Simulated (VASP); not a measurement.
# GaIr in VASP: further runs

GaIr is run at these levels: r2SCAN; tasks: single point.

Program: VASP 6.6.1. These are calculated values, not measurements. Logs are shortened: lines on timing, memory, paths and dates and some standing lists are left out, and cuts for length are marked.

### Step 1. The cell of the first run

It takes space group P4/mmm (No. 123, tetragonal). Conventional cell: a = 3.094 Å, b = 3.094 Å, c = 3.004 Å, α = 90.00°, β = 90.00°, γ = 90.00°. Within 3.5 Å of Ga (site symmetry 4/mmm) lie 8 Ir at 2.65 Å and 6 Ga at 3.00 to 3.09 Å. Within 3.5 Å of Ir (site symmetry 4/mmm) lie 8 Ga at 2.65 Å and 6 Ir at 3.00 to 3.09 Å.

### Step 2. Single point, r2SCAN (strain +0.030 along x and y, +0.000 along z)

POSCAR reads:

```
GaIr
1.0
    3.0941200000      0.0000000000      0.0000000000
    0.0000000000      3.0941200000      0.0000000000
    0.0000000000      0.0000000000      3.0040000000
Ga Ir
1 1
Direct
    0.0000000000      0.0000000000      0.0000000000
    0.5000000000      0.5000000000      0.5000000000
```

INCAR.step1 reads:

```
PREC = Accurate
ENCUT = 520
ISMEAR = 0
SIGMA = 0.15
LREAL = F
LASPH = T
NELM = 100
NBANDS = 18
GGA = PE
ALGO = Normal
EDIFF = 1E-4
LWAVE = T
LCHARG = F
```

INCAR.step2 reads:

```
PREC = Accurate
ENCUT = 520
EDIFF = 1E-7
ISMEAR = 0
SIGMA = 0.15
LREAL = F
LASPH = T
NELM = 100
ALGO = Normal
ISIF = 2
LWAVE = F
LCHARG = T
METAGGA = R2SCAN
LMIXTAU = T
LELF = T
LVHAR = T
NBANDS = 18
ISTART = 1
```

KPOINTS reads:

```
regular mesh
0
Gamma
  16 16 16
```

Potentials or basis: VASP PAW PBE potentials, release 64 (Ga_d, Ir).

Run with:

```sh
$ cat potpaw_PBE.64/Ga_d/POTCAR potpaw_PBE.64/Ir/POTCAR > POTCAR
$ cp INCAR.step1 INCAR
$ mpirun -np 1 vasp_std > vasp.out
$ cp INCAR.step2 INCAR
$ mpirun -np 1 vasp_std > vasp.out
```

OUTCAR:

```text
PREC = Accurate
   ENCUT = 520
   EDIFF = 1E-7
   ISMEAR = 0
   LREAL = F
   LASPH = T
   NELM = 100
   ISIF = 2
   METAGGA = R2SCAN
   ISTART = 1

 ion  position               nearest neighbor table
   1  0.000  0.000  0.000-   2 2.65   2 2.65   2 2.65   2 2.65   2 2.65   2 2.65   2 2.65   2 2.65

   2  0.500  0.500  0.500-   1 2.65   1 2.65   1 2.65   1 2.65   1 2.65   1 2.65   1 2.65   1 2.65

  LATTYP: Found a simple tetragonal cell.
 ALAT       =     3.0941200000
 C/A-ratio  =     0.9708737864

  Lattice vectors:

 A1 = (   3.0941200000,   0.0000000000,   0.0000000000)
 A2 = (   0.0000000000,   3.0941200000,   0.0000000000)
 A3 = (   0.0000000000,   0.0000000000,   3.0040000000)

Analysis of symmetry for initial positions (statically):
=====================================================================
 Subroutine PRICEL returns:
 Original cell was already a primitive cell.

 Routine SETGRP: Setting up the symmetry group for a
 simple tetragonal supercell.

 Subroutine GETGRP returns: Found 16 space group operations
 (whereof 16 operations were pure point group operations)
 out of a pool of 16 trial point group operations.

The static configuration has the point symmetry D_4h.

Analysis of symmetry for dynamics (positions and initial velocities):
=====================================================================
 Subroutine PRICEL returns:
 Original cell was already a primitive cell.

 Routine SETGRP: Setting up the symmetry group for a
 simple tetragonal supercell.

 Subroutine GETGRP returns: Found 16 space group operations
 (whereof 16 operations were pure point group operations)
 out of a pool of 16 trial point group operations.

The dynamic configuration has the point symmetry D_4h.

 Subroutine INISYM returns: Found 16 space group operations
 (whereof 16 operations are pure point group operations),
 and found     1 'primitive' translations

----------------------------------------------------------------------------------------

                                     Primitive cell

  volume of cell :      28.7590

  direct lattice vectors                    reciprocal lattice vectors
[... 80 lines left out ...]
   ICHARG =      0    charge: 1-file 2-atom 10-const
   ISPIN  =      1    spin polarized calculation?
   LNONCOLLINEAR =      F non collinear calculations
   LSORBIT =      F    spin-orbit coupling
   LASPH  =      T    aspherical Exc in radial PAW
   ENCUT  =  520.0 eV  38.22 Ry    6.18 a.u.   5.75  5.75  5.59*2*pi/ulx,y,z
   NELM   =    100;   NELMIN=  2; NELMDL=  0     # of ELM steps
   EDIFF  = 0.1E-06   stopping-criterion for ELM
   LREAL  =      F    real-space projection
   EDIFFG = 0.1E-05   stopping-criterion for IOM
   NSW    =      0    number of steps for IOM
   IBRION =     -1    ionic relax: 0-MD 1-quasi-New 2-CG
   NFREE  =      0    steps in history (QN), initial steepest desc. (CG)
   ISIF   =      2    stress and relaxation
   ISYM   =      2    0-nonsym 1-usesym 2-fastsym
   POTIM  = 0.5000    time-step for ionic-motion
   TEBEG  =    0.0;   TEEND  =   0.0 temperature during run
   PSTRESS=    0.0 pullay stress
   NELECT =      22.0000    total number of electrons
   NUPDOWN=      -1.0000    fix difference up-down
   EMIN   =  10.00;   EMAX   =-10.00  energy-range for DOS
   EFERMI =   0.00;   METHOD = LEGACY
   ISMEAR =     0;   SIGMA  =   0.15  broadening in eV -4-tet -1-fermi 0-gaus
   EFERMI_NEDOS =   21; number of points for ismear=-14 and -15
   IALGO  =     38    algorithm
   IMIX   =      4    mixing-type and parameters
     AMIX     =   0.40;   BMIX     =  1.00
     AMIX_MAG =   1.60;   BMIX_MAG =  1.00
  volume/ion in A,a.u.               =      14.38        97.04
  Fermi-wavevector in a.u.,A,eV,Ry     =   1.497238  2.829370 30.500494  2.241723
  Thomas-Fermi vector in A             =   2.609152
   LORBIT       =      0    0 simple, 1 ext, 2 COOP (PROOUT), +10 PAW based schemes
   METAGGA = R2SCAN    functional components
   LHFCALC =     F    Hartree Fock is set to
   AEXX    =    0.0000 exact exchange contribution
   IVDW    =     0    specifies the selected vdW correction
   LEPSILON=     F    determine dielectric tensor
   LRPA    =     F    only Hartree local field effects (RPA)
 non-spin polarized calculation
 Gauss-broadening in eV      SIGMA  =   0.15
  energy-cutoff  :      520.00
  volume of cell :       28.76
 maximum number of plane-waves:       796
 NGX is ok and might be reduce to    24
   NGX = 11   NGY = 11   NGZ = 11

 number of electron      21.9999997 magnetization

 Free energy of the ion-electron system (eV)
  ---------------------------------------------------
  ext. energy  EPLUGINS =         0.00000000
  ---------------------------------------------------
  free energy    TOTEN  =       -64.68257678 eV

  energy without entropy =      -64.67286652  energy(sigma->0) =      -64.67772165

 E-fermi :   9.1739     XC(G=0): -14.5620

 val. band max:        9.1733791960   @ k =   0.4375   0.0000   0.5000
 cond. band min:       9.1792524724   @ k =   0.5000   0.4375   0.5000
 fundamental gap:      0.0058732764
 Fermi energy:         9.1739306045

 k-point     1 :       0.0000    0.0000    0.0000
  band No.  band energies     occupation
      1      -6.9227      2.00000
      2      -6.8966      2.00000
      3      -6.6915      2.00000
      4      -6.6796      2.00000
      5      -6.6796      2.00000
      6      -3.8178      2.00000
[... 481 lines left out ...]
      5      -6.6711      2.00000
      6       0.6721      2.00000
[... 10 lines left out ...]
     17      22.0456      0.00000
     18      22.9761      0.00000

 [... further k-points ...]

------------------------ aborting loop because EDIFF is reached ----------------------------------------

  FORCE on cell =-STRESS in cart. coord.  units (eV):
  Direction    XX          YY          ZZ          XY          YZ          ZX
  --------------------------------------------------------------------------------------
  -------------------------------------------------------------------------------------
  Total       -1.5582585     -1.5582585     -0.8883481      0.0000000     -0.0000000      0.0000000
  in kB      -86.8112198    -86.8112198    -49.4902353      0.0000000     -0.0000000      0.0000000
  external PRESSURE =     -74.3708917 kB  Pullay stress =       0.0000000 kB

 VOLUME and BASIS-vectors are now :
 -----------------------------------------------------------------------------
  energy-cutoff  :      520.00
  volume of cell :       28.76
      direct lattice vectors                 reciprocal lattice vectors
     3.094120000  0.000000000  0.000000000     0.323193671  0.000000000  0.000000000
     0.000000000  3.094120000  0.000000000     0.000000000  0.323193671  0.000000000
     0.000000000  0.000000000  3.004000000     0.000000000  0.000000000  0.332889481

 POSITION                                       TOTAL-FORCE (eV/Angst)
 -----------------------------------------------------------------------------------
      0.00000      0.00000      0.00000         0.000000      0.000000      0.000000
      1.54706      1.54706      1.50200         0.000000      0.000000      0.000000
 -----------------------------------------------------------------------------------
    total drift:                                0.000000      0.000000     -0.000000

  FREE ENERGIE OF THE ION-ELECTRON SYSTEM (eV)
  ---------------------------------------------------
  free  energy   TOTEN  =       -64.6825767816 eV

  energy  without entropy=      -64.6728665216  energy(sigma->0) =      -64.67772165
```

OSZICAR.step1:

```text
N       E                     dE             d eps       ncg     rms          rms(c)
DAV:   1     0.128037101653E+03    0.12804E+03   -0.11178E+04 16286   0.208E+03
DAV:   2    -0.452906030069E+01   -0.13257E+03   -0.12669E+03 14698   0.363E+02
DAV:   3    -0.128400265358E+02   -0.83110E+01   -0.82185E+01 16576   0.837E+01
DAV:   4    -0.129603709564E+02   -0.12034E+00   -0.12025E+00 16874   0.999E+00
DAV:   5    -0.129629466479E+02   -0.25757E-02   -0.25755E-02 18106   0.138E+00    0.107E+01
DAV:   6    -0.125772083957E+02    0.38574E+00   -0.14452E+00 15982   0.107E+01    0.350E+00
DAV:   7    -0.125201534420E+02    0.57055E-01   -0.11111E-01 21230   0.621E+00    0.231E+00
DAV:   8    -0.125011643517E+02    0.18989E-01   -0.25506E-02 21024   0.148E+00    0.299E-01
DAV:   9    -0.125003855395E+02    0.77881E-03   -0.16723E-03 18256   0.716E-01    0.617E-02
DAV:  10    -0.125003879491E+02   -0.24096E-05   -0.79643E-05  9764   0.103E-01
   1 F= -.12500388E+02 E0= -.12495551E+02  d E =-.967382E-02
```

It took 2.5 min on 1 thread of Intel Xeon 6975P-C (Granite Rapids), shared host; peak memory 0.33 GiB.

Results:

```yaml
Free_energy: -64.6826 eV
Pressure: -7.4 GPa
Band_gap_on_the_k_mesh: zero (bands 11 and 12 overlap by 0.88 eV)
```

Levels at points of the mesh, in eV from the Fermi level:
```
           k point  band 9  band 10  band 11  band 12  band 13  band 14
(0.00, 0.00, 0.00)   -1.65    -1.47    -1.47     3.70     3.70     4.64
(0.50, 0.00, 0.00)   -3.74    -3.37    -1.42     0.08     9.05    10.86
(0.50, 0.50, 0.00)   -3.53    -2.52    -2.52    -0.30     2.50     3.36
(0.00, 0.00, 0.50)   -3.75    -3.75    -1.56     0.65     9.03    11.01
(0.50, 0.00, 0.50)   -3.26    -2.82    -2.71    -0.11     2.99     3.42
(0.50, 0.50, 0.50)   -1.52    -0.18     0.06     3.48     3.48     3.53
```

Caveat: the cell differs from its parent crystal (strain +0.030 along x and y, +0.000 along z); the cell stands under tension; the PAW data sets were made with another functional, which shifts forces and pressure a little; spin-orbit coupling is left out, which moves the levels of the heavy elements.

### Step 3. Single point, r2SCAN (strain +0.015 along x and y, +0.030 along z)

POSCAR reads:

```
GaIr
1.0
    3.0490600000      0.0000000000      0.0000000000
    0.0000000000      3.0490600000      0.0000000000
    0.0000000000      0.0000000000      3.0941200000
Ga Ir
1 1
Direct
    0.0000000000      0.0000000000      0.0000000000
    0.5000000000      0.5000000000      0.5000000000
```

INCAR.step1 reads:

```
SYSTEM = GaIr
PREC = Accurate
ENCUT = 520
ISMEAR = 0
SIGMA = 0.15
LREAL = .False.
LASPH = .True.
NELM = 60
NBANDS = 18
GGA = PE
ALGO = Normal
EDIFF = 1E-4
LWAVE = .True.
LCHARG = .False.
```

INCAR.step2 reads:

```
SYSTEM = GaIr
PREC = Accurate
ENCUT = 520
EDIFF = 1E-7
ISMEAR = 0
SIGMA = 0.15
LREAL = .False.
LASPH = .True.
NELM = 60
ALGO = Normal
ISIF = 2
LWAVE = .False.
LCHARG = .False.
METAGGA = R2SCAN
LMIXTAU = .True.
NBANDS = 18
ISTART = 1
```

KPOINTS reads:

```
regular mesh
0
Gamma
  16 16 16
  0 0 0
```

Potentials or basis: VASP PAW PBE potentials, release 64 (Ga_d, Ir).

Run with:

```sh
$ cat potpaw_PBE.64/Ga_d/POTCAR potpaw_PBE.64/Ir/POTCAR > POTCAR
$ cp INCAR.step1 INCAR
$ mpirun -np 1 vasp_std > vasp.out
$ cp INCAR.step2 INCAR
$ mpirun -np 1 vasp_std > vasp.out
```

OUTCAR:

```text
SYSTEM = GaIr
   PREC = Accurate
   ENCUT = 520
   EDIFF = 1E-7
   ISMEAR = 0
   LREAL = .False.
   LASPH = .True.
   NELM = 60
   ISIF = 2
   METAGGA = R2SCAN
   ISTART = 1

 ion  position               nearest neighbor table
   1  0.000  0.000  0.000-   2 2.65   2 2.65   2 2.65   2 2.65   2 2.65   2 2.65   2 2.65   2 2.65

   2  0.500  0.500  0.500-   1 2.65   1 2.65   1 2.65   1 2.65   1 2.65   1 2.65   1 2.65   1 2.65

  LATTYP: Found a simple tetragonal cell.
 ALAT       =     3.0490600000
 C/A-ratio  =     1.0147783251

  Lattice vectors:

 A1 = (   3.0490600000,   0.0000000000,   0.0000000000)
 A2 = (   0.0000000000,   3.0490600000,   0.0000000000)
 A3 = (   0.0000000000,   0.0000000000,   3.0941200000)

Analysis of symmetry for initial positions (statically):
=====================================================================
 Subroutine PRICEL returns:
 Original cell was already a primitive cell.

 Routine SETGRP: Setting up the symmetry group for a
 simple tetragonal supercell.

 Subroutine GETGRP returns: Found 16 space group operations
 (whereof 16 operations were pure point group operations)
 out of a pool of 16 trial point group operations.

The static configuration has the point symmetry D_4h.

Analysis of symmetry for dynamics (positions and initial velocities):
=====================================================================
 Subroutine PRICEL returns:
 Original cell was already a primitive cell.

 Routine SETGRP: Setting up the symmetry group for a
 simple tetragonal supercell.

 Subroutine GETGRP returns: Found 16 space group operations
 (whereof 16 operations were pure point group operations)
 out of a pool of 16 trial point group operations.

The dynamic configuration has the point symmetry D_4h.

 Subroutine INISYM returns: Found 16 space group operations
 (whereof 16 operations are pure point group operations),
 and found     1 'primitive' translations

----------------------------------------------------------------------------------------

[... 113 lines left out ...]
  volume/ion in A,a.u.               =      14.38        97.06
  Fermi-wavevector in a.u.,A,eV,Ry     =   1.497129  2.829164 30.496053  2.241397
  Thomas-Fermi vector in A             =   2.609057
   LORBIT       =      0    0 simple, 1 ext, 2 COOP (PROOUT), +10 PAW based schemes
   METAGGA = R2SCAN    functional components
   LHFCALC =     F    Hartree Fock is set to
   AEXX    =    0.0000 exact exchange contribution
   IVDW    =     0    specifies the selected vdW correction
   LEPSILON=     F    determine dielectric tensor
   LRPA    =     F    only Hartree local field effects (RPA)
 non-spin polarized calculation
 Gauss-broadening in eV      SIGMA  =   0.15
  energy-cutoff  :      520.00
  volume of cell :       28.77
 maximum number of plane-waves:       796
 NGX is ok and might be reduce to    24
   NGX = 11   NGY = 11   NGZ = 11

 number of electron      22.0000009 magnetization

 Free energy of the ion-electron system (eV)
  ---------------------------------------------------
  ext. energy  EPLUGINS =         0.00000000
  ---------------------------------------------------
  free energy    TOTEN  =       -64.68786527 eV

  energy without entropy =      -64.67965494  energy(sigma->0) =      -64.68376010

 E-fermi :   9.2006     XC(G=0): -14.5611

 val. band max:        9.1940128925   @ k =   0.0625   0.0000   0.3750
 cond. band min:       9.2045180581   @ k =   0.4375   0.3750   0.3750
 fundamental gap:      0.0105051656
 Fermi energy:         9.2006470949

 k-point     1 :       0.0000    0.0000    0.0000
  band No.  band energies     occupation
      1      -6.9131      2.00000
      2      -6.9012      2.00000
      3      -6.6843      2.00000
      4      -6.6843      2.00000
      5      -6.6788      2.00000
      6      -3.8183      2.00000
[... 481 lines left out ...]
      5      -6.6755      2.00000
      6       0.8443      2.00000
[... 10 lines left out ...]
     17      21.2002      0.00000
     18      23.3833      0.00000

 [... further k-points ...]

------------------------ aborting loop because EDIFF is reached ----------------------------------------

  FORCE on cell =-STRESS in cart. coord.  units (eV):
  Direction    XX          YY          ZZ          XY          YZ          ZX
  --------------------------------------------------------------------------------------
  -------------------------------------------------------------------------------------
  Total       -1.3440421     -1.3440421     -1.3614405      0.0000000      0.0000000      0.0000000
  in kB      -74.8607814    -74.8607814    -75.8298433      0.0000000      0.0000000      0.0000000
  external PRESSURE =     -75.1838020 kB  Pullay stress =       0.0000000 kB

 VOLUME and BASIS-vectors are now :
 -----------------------------------------------------------------------------
  energy-cutoff  :      520.00
  volume of cell :       28.77
      direct lattice vectors                 reciprocal lattice vectors
     3.049060000  0.000000000  0.000000000     0.327969932  0.000000000  0.000000000
     0.000000000  3.049060000  0.000000000     0.000000000  0.327969932  0.000000000
     0.000000000  0.000000000  3.094120000     0.000000000  0.000000000  0.323193671

 POSITION                                       TOTAL-FORCE (eV/Angst)
 -----------------------------------------------------------------------------------
      0.00000      0.00000      0.00000         0.000000      0.000000      0.000000
      1.52453      1.52453      1.54706         0.000000      0.000000      0.000000
 -----------------------------------------------------------------------------------
    total drift:                                0.000000      0.000000     -0.000000

  FREE ENERGIE OF THE ION-ELECTRON SYSTEM (eV)
  ---------------------------------------------------
  free  energy   TOTEN  =       -64.6878652675 eV

  energy  without entropy=      -64.6796549414  energy(sigma->0) =      -64.68376010
```

Wall time 2.5 min (1 thread of Intel Xeon 6975P-C (Granite Rapids), shared host); peak memory 0.33 GiB.

Results:

```yaml
Free_energy: -64.6879 eV
Pressure: -7.5 GPa
Band_gap_on_the_k_mesh: zero (bands 11 and 12 overlap by 0.74 eV)
```

Caveat: the cell differs from its parent crystal (strain +0.015 along x and y, +0.030 along z); the cell stands under tension; the PAW data sets were made with another functional, which shifts forces and pressure a little; spin-orbit coupling is left out, which moves the levels of the heavy elements.

(Continued in part 2 of 2.)

The gap in the log of VASP goes by the Fermi energy; the results here count the filled bands.